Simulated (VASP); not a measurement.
# Cs16Br15 (a cell with a defect) in VASP: single point with PBE

Aim: the single point of Cs16Br15 (a cell with a defect) with PBE.

Everything below comes from runs of VASP 6.6.1. Logs are shortened: lines on timing, memory, paths and dates and some standing lists are left out, and cuts for length are marked.

### 1 The cell of the first run

The cell holds a defect, 31 atoms: a = 12.407 Å, b = 12.407 Å, c = 12.407 Å, α = 60.00°, β = 60.00°, γ = 60.00°.

### 2 Single point, PBE

Input file INCAR:

```
SYSTEM = Cs16Br15
PREC = Accurate ; ENCUT = 520
EDIFF = 1E-6 ; ISMEAR = 0
SIGMA = 0.01 ; LREAL = Auto
LASPH = .TRUE. ; NELM = 60
ALGO = Normal ; ISIF = 2
LWAVE = .FALSE. ; LCHARG = .FALSE.
GGA = PE ; NBANDS = 146
NELECT = 248.0
```

Input file KPOINTS:

```
Automatic mesh
0
G
  1 1 1
  0 0 0
```

Input file POSCAR:

```
Cs16Br15
1.0
    0.0000000000      8.7729363600      8.7729363600
    8.7729363600      0.0000000000      8.7729363600
    8.7729363600      8.7729363600      0.0000000000
Cs Br
16 15
Direct
    0.0080197208     -0.0021610210     -0.0027878351
    0.2273696535      0.2504367306      0.2497787981
   -0.0004109798     -0.0023297217      0.5023877205
    0.2469691915      0.2470560495      0.7584601925
   -0.0003100444      0.5031527437     -0.0029204589
    0.2468325212      0.7591209746      0.2464844051
   -0.0094356093      0.5031720075      0.5027409090
    0.2467914289      0.7503757271      0.7497489130
    0.4962727782     -0.0025192819     -0.0029425154
    0.7721133748      0.2505149257      0.2496175066
    0.4992545620     -0.0219873361      0.5221875906
    0.7523355612      0.2536244319      0.7410036655
    0.4992757636      0.5226508334     -0.0225169193
    0.7522851790      0.7417801444      0.2531339461
    0.5029565152      0.5029090967      0.5023029142
    0.7521483947      0.7503985815      0.7498676304
    0.1281849034      0.1218694581      0.1212225823
    0.1266662557      0.1304498235      0.6227094072
    0.3797996319      0.3701628357      0.8769467467
    0.1267364716      0.6231904320      0.1299865807
    0.3797201260      0.8774307922      0.3696851735
    0.1330611499      0.6169674300      0.6164497015
    0.3708078306      0.8788948402      0.8783751738
    0.4994585986      0.2503935296      0.2497798240
    0.8710457008      0.3790024643      0.3782947196
    0.6195390890      0.1303440437      0.6228260158
    0.8725597891      0.3703497172      0.8767530259
    0.6195290011      0.6234219964      0.1297324468
    0.8725931303      0.8773490066      0.3697675290
    0.6279036202      0.6218285733      0.6212846277
    0.8663325696      0.8836548200      0.8831939709
```

Potentials or basis: VASP PAW PBE potentials, release 64 (Cs_sv, Br).

Started as:

```bash
$ cat potpaw_PBE.64/Cs_sv/POTCAR potpaw_PBE.64/Br/POTCAR > POTCAR
$ mpirun -np 1 vasp_gam > vasp.out
```

OUTCAR:

```text
SYSTEM = Cs16Br15
   PREC = Accurate
   ENCUT = 520
   EDIFF = 1E-6
   ISMEAR = 0
   LREAL = Auto
   LASPH = .TRUE.
   NELM = 60
   ISIF = 2
   GGA = PE
   NELECT = 248.0

 ion  position               nearest neighbor table
   1  0.008  0.998  0.997-
   2  0.227  0.250  0.250-
   3  1.000  0.998  0.502-
   4  0.247  0.247  0.758-
   5  1.000  0.503  0.997-
   6  0.247  0.759  0.246-
[... 23 lines left out ...]
  30  0.628  0.622  0.621-
  31  0.866  0.884  0.883-

  LATTYP: Found a face centered cubic cell.
 ALAT       =    17.5458727200

  Lattice vectors:

 A1 = (   0.0000000000,   8.7729363600,   8.7729363600)
 A2 = (   8.7729363600,   0.0000000000,   8.7729363600)
 A3 = (   8.7729363600,   8.7729363600,   0.0000000000)

Analysis of symmetry for initial positions (statically):
=====================================================================
 Subroutine PRICEL returns:
 Original cell was already a primitive cell.

 Routine SETGRP: Setting up the symmetry group for a
 face centered cubic supercell.

 Subroutine GETGRP returns: Found  1 space group operations
 (whereof  1 operations were pure point group operations)
 out of a pool of 48 trial point group operations.

The static configuration has the point symmetry C_1 .

Analysis of symmetry for dynamics (positions and initial velocities):
=====================================================================
 Subroutine PRICEL returns:
 Original cell was already a primitive cell.

 Routine SETGRP: Setting up the symmetry group for a
 face centered cubic supercell.

 Subroutine GETGRP returns: Found  1 space group operations
 (whereof  1 operations were pure point group operations)
 out of a pool of 48 trial point group operations.

The dynamic configuration has the point symmetry C_1 .

 Subroutine INISYM returns: Found  1 space group operations
 (whereof  1 operations are pure point group operations),
 and found     1 'primitive' translations

----------------------------------------------------------------------------------------

                                     Primitive cell

  volume of cell :    1350.4078

  direct lattice vectors                    reciprocal lattice vectors
     0.000000000  8.772936360  8.772936360    -0.056993460  0.056993460  0.056993460
     8.772936360  0.000000000  8.772936360     0.056993460 -0.056993460  0.056993460
     8.772936360  8.772936360  0.000000000     0.056993460  0.056993460 -0.056993460

  length of vectors
    12.406805582 12.406805582 12.406805582     0.098715569  0.098715569  0.098715569

  position of ions in fractional coordinates (direct lattice)
     0.008019721  0.997838979  0.997212165
     0.227369653  0.250436731  0.249778798
     0.999589020  0.997670278  0.502387721
     0.246969191  0.247056050  0.758460193
     0.999689956  0.503152744  0.997079541
     0.246832521  0.759120975  0.246484405
[... 23 lines left out ...]
     0.627903620  0.621828573  0.621284628
     0.866332570  0.883654820  0.883193971

  ion indices of the primitive-cell ions
   primitive index   ion index
                 1           1
                 2           2
                 3           3
                 4           4
                 5           5
                 6           6
[... 23 lines left out ...]
                30          30
                31          31

----------------------------------------------------------------------------------------

 KPOINTS: Automatic mesh

Automatic generation of k-mesh.
 Grid dimensions read from file:
 generate k-points for:    1    1    1

 Generating k-lattice:

  Cartesian coordinates                     Fractional coordinates (reciprocal lattice)
    -0.056993460  0.056993460  0.056993460     1.000000000  0.000000000  0.000000000
     0.056993460 -0.056993460  0.056993460     0.000000000  1.000000000  0.000000000
     0.056993460  0.056993460 -0.056993460     0.000000000  0.000000000  1.000000000

  Length of vectors
     0.098715569  0.098715569  0.098715569

  Shift w.r.t. Gamma in fractional coordinates (k-lattice)
     0.000000000  0.000000000  0.000000000

 Subroutine IBZKPT returns following result:
 ===========================================

 Found      1 irreducible k-points:

 Following reciprocal coordinates:
            Coordinates               Weight
  0.000000  0.000000  0.000000      1.000000
   k-points           NKPTS =      1   k-points in BZ     NKDIM =      1   number of bands    NBANDS=    146
   number of dos      NEDOS =    301   number of ions     NIONS =     31
   total plane-waves  NPLWV = 884736
   dimension x,y,z NGX =    96 NGY =   96 NGZ =   96
   dimension x,y,z NGXF=   192 NGYF=  192 NGZF=  192
   ions per type =              16  15
   NGX,Y,Z   is equivalent  to a cutoff of  12.86, 12.86, 12.86 a.u.
   NGXF,Y,Z  is equivalent  to a cutoff of  25.73, 25.73, 25.73 a.u.
 SYSTEM =  Cs16Br15
   PREC   = accura    normal or accurate (medium, high low for compatibility)
   ISTART =      0    job   : 0-new  1-cont  2-samecut
   ICHARG =      2    charge: 1-file 2-atom 10-const
   ISPIN  =      1    spin polarized calculation?
   LNONCOLLINEAR =      F non collinear calculations
   LSORBIT =      F    spin-orbit coupling
   LASPH  =      T    aspherical Exc in radial PAW
   ENCUT  =  520.0 eV  38.22 Ry    6.18 a.u.  23.07 23.07 23.07*2*pi/ulx,y,z
   NELM   =     60;   NELMIN=  2; NELMDL= -5     # of ELM steps
   EDIFF  = 0.1E-05   stopping-criterion for ELM
   LREAL  =      T    real-space projection
   EDIFFG = 0.1E-04   stopping-criterion for IOM
   NSW    =      0    number of steps for IOM
   IBRION =     -1    ionic relax: 0-MD 1-quasi-New 2-CG
   NFREE  =      0    steps in history (QN), initial steepest desc. (CG)
   ISIF   =      2    stress and relaxation
   ISYM   =      2    0-nonsym 1-usesym 2-fastsym
   POTIM  = 0.5000    time-step for ionic-motion
   TEBEG  =    0.0;   TEEND  =   0.0 temperature during run
   PSTRESS=    0.0 pullay stress
   NELECT =     248.0000    total number of electrons
   NUPDOWN=      -1.0000    fix difference up-down
   EMIN   =  10.00;   EMAX   =-10.00  energy-range for DOS
   EFERMI =   0.00;   METHOD = LEGACY
   ISMEAR =     0;   SIGMA  =   0.01  broadening in eV -4-tet -1-fermi 0-gaus
   EFERMI_NEDOS =   21; number of points for ismear=-14 and -15
   IALGO  =     38    algorithm
   IMIX   =      4    mixing-type and parameters
     AMIX     =   0.40;   BMIX     =  1.00
     AMIX_MAG =   1.60;   BMIX_MAG =  1.00
  volume/ion in A,a.u.               =      43.56       293.97
  Fermi-wavevector in a.u.,A,eV,Ry     =   0.930544  1.758474 11.781459  0.865913
  Thomas-Fermi vector in A             =   2.056944
   LORBIT       =      0    0 simple, 1 ext, 2 COOP (PROOUT), +10 PAW based schemes
   GGA     = PE    functional components
   LHFCALC =     F    Hartree Fock is set to
   AEXX    =    0.0000 exact exchange contribution
   IVDW    =     0    specifies the selected vdW correction
   LEPSILON=     F    determine dielectric tensor
   LRPA    =     F    only Hartree local field effects (RPA)
 non-spin polarized calculation
 Gauss-broadening in eV      SIGMA  =   0.01
  energy-cutoff  :      520.00
  volume of cell :     1350.41
 maximum number of plane-waves:     18163
 NGX is ok and might be reduce to    96
   NGX = 47   NGY = 47   NGZ = 47

 number of electron     248.0000004 magnetization

 Free energy of the ion-electron system (eV)
  ---------------------------------------------------
  ext. energy  EPLUGINS =         0.00000000
  ---------------------------------------------------
  free energy    TOTEN  =       -93.58683532 eV

  energy without entropy =      -93.58683532  energy(sigma->0) =      -93.58683532

 E-fermi :  -0.5314     XC(G=0):  -7.5804

 val. band max:       -0.6379292527   @ k =   0.0000   0.0000   0.0000
 cond. band min:       3.3465867484   @ k =   0.0000   0.0000   0.0000
 fundamental gap:      3.9845160011
 Fermi energy:        -0.5314130210

 k-point     1 :       0.0000    0.0000    0.0000
  band No.  band energies     occupation
      1     -20.7377      2.00000
      2     -20.7155      2.00000
      3     -20.7146      2.00000
      4     -20.6971      2.00000
      5     -20.6362      2.00000
      6     -20.6105      2.00000
[... 128 lines left out ...]
    135       5.1539      0.00000
    136       5.2101      0.00000
 [bands above 136 left out]

------------------------ aborting loop because EDIFF is reached ----------------------------------------

  FORCE on cell =-STRESS in cart. coord.  units (eV):
  Direction    XX          YY          ZZ          XY          YZ          ZX
  --------------------------------------------------------------------------------------
  -------------------------------------------------------------------------------------
  Total       -2.4533698     -0.7950077     -0.7942827     -0.0025862      0.0020340     -0.0025218
  in kB       -2.9107751     -0.9432286     -0.9423685     -0.0030684      0.0024132     -0.0029920
  external PRESSURE =      -1.5987908 kB  Pullay stress =       0.0000000 kB

 VOLUME and BASIS-vectors are now :
 -----------------------------------------------------------------------------
  energy-cutoff  :      520.00
  volume of cell :     1350.41
      direct lattice vectors                 reciprocal lattice vectors
     0.000000000  8.772936360  8.772936360    -0.056993460  0.056993460  0.056993460
     8.772936360  0.000000000  8.772936360     0.056993460 -0.056993460  0.056993460
     8.772936360  8.772936360  0.000000000     0.056993460  0.056993460 -0.056993460

 POSITION                                       TOTAL-FORCE (eV/Angst)
 -----------------------------------------------------------------------------------
     17.50246      8.81884      8.82433        -0.005047     -0.000392     -0.000441
      4.38836      4.18599      4.19177         0.000124     -0.003818     -0.005012
     13.15991     13.17675     17.52183         0.000561      0.007468     -0.005770
      8.82133      8.82057      4.33405         0.003144     -0.001868      0.000805
     13.16144     17.51753     13.18434        -0.000342     -0.006580      0.006206
      8.82211      4.32784      8.82517         0.002420      0.001455     -0.001610
[... 23 lines left out ...]
     10.90575     10.95905     10.96382         0.005057      0.000189     -0.000159
     15.50045     15.34848     15.35253         0.004124     -0.003353     -0.000052
 -----------------------------------------------------------------------------------
    total drift:                               -0.005492      0.005468      0.000156

  FREE ENERGIE OF THE ION-ELECTRON SYSTEM (eV)
  ---------------------------------------------------
  free  energy   TOTEN  =       -93.5868353200 eV

  energy  without entropy=      -93.5868353200  energy(sigma->0) =      -93.58683532
```

It took 6.1 min on 1 thread of Intel Xeon Platinum 8559C (Emerald Rapids), shared host; peak memory 1.4 GiB.

Results:

* Free energy: -93.5868 eV
* Largest force: 0.010 eV/Å

Forces on the atoms (eV/Å):
```
Cs  -0.005  0.000  0.000
Cs   0.000 -0.004 -0.005
Cs   0.001  0.007 -0.006
Cs   0.003 -0.002  0.001
Cs   0.000 -0.007  0.006
Cs   0.002  0.001 -0.002
Cs   0.001  0.002  0.002
Cs   0.000 -0.006 -0.006
Cs  -0.001  0.001  0.002
Cs   0.001 -0.005 -0.006
Cs   0.000  0.001  0.004
Cs  -0.002  0.001 -0.002
Cs   0.000  0.001  0.003
Cs  -0.004 -0.002  0.000
Cs   0.005 -0.001  0.000
Cs   0.000  0.006  0.006
Br   0.006  0.002 -0.001
Br   0.000  0.002 -0.007
Br   0.000 -0.010 -0.001
Br  -0.001 -0.010  0.000
Br   0.000  0.002 -0.007
Br  -0.004 -0.002  0.000
Br  -0.007  0.000 -0.002
Br   0.001  0.004  0.005
Br  -0.008  0.001  0.000
Br  -0.002  0.007  0.002
Br   0.001  0.002  0.007
Br  -0.001  0.004  0.005
Br   0.004  0.006  0.001
Br   0.005  0.000  0.000
Br   0.004 -0.003  0.000
```

Caveat: the k points lie up to 0.62 Å⁻¹ apart; the cell carries a net charge on a neutralising background, which shifts energy and pressure; the cell is charged against a uniform background, so pressure and absolute levels hang on convention; spin-orbit coupling is left out, which moves the levels of the heavy elements.
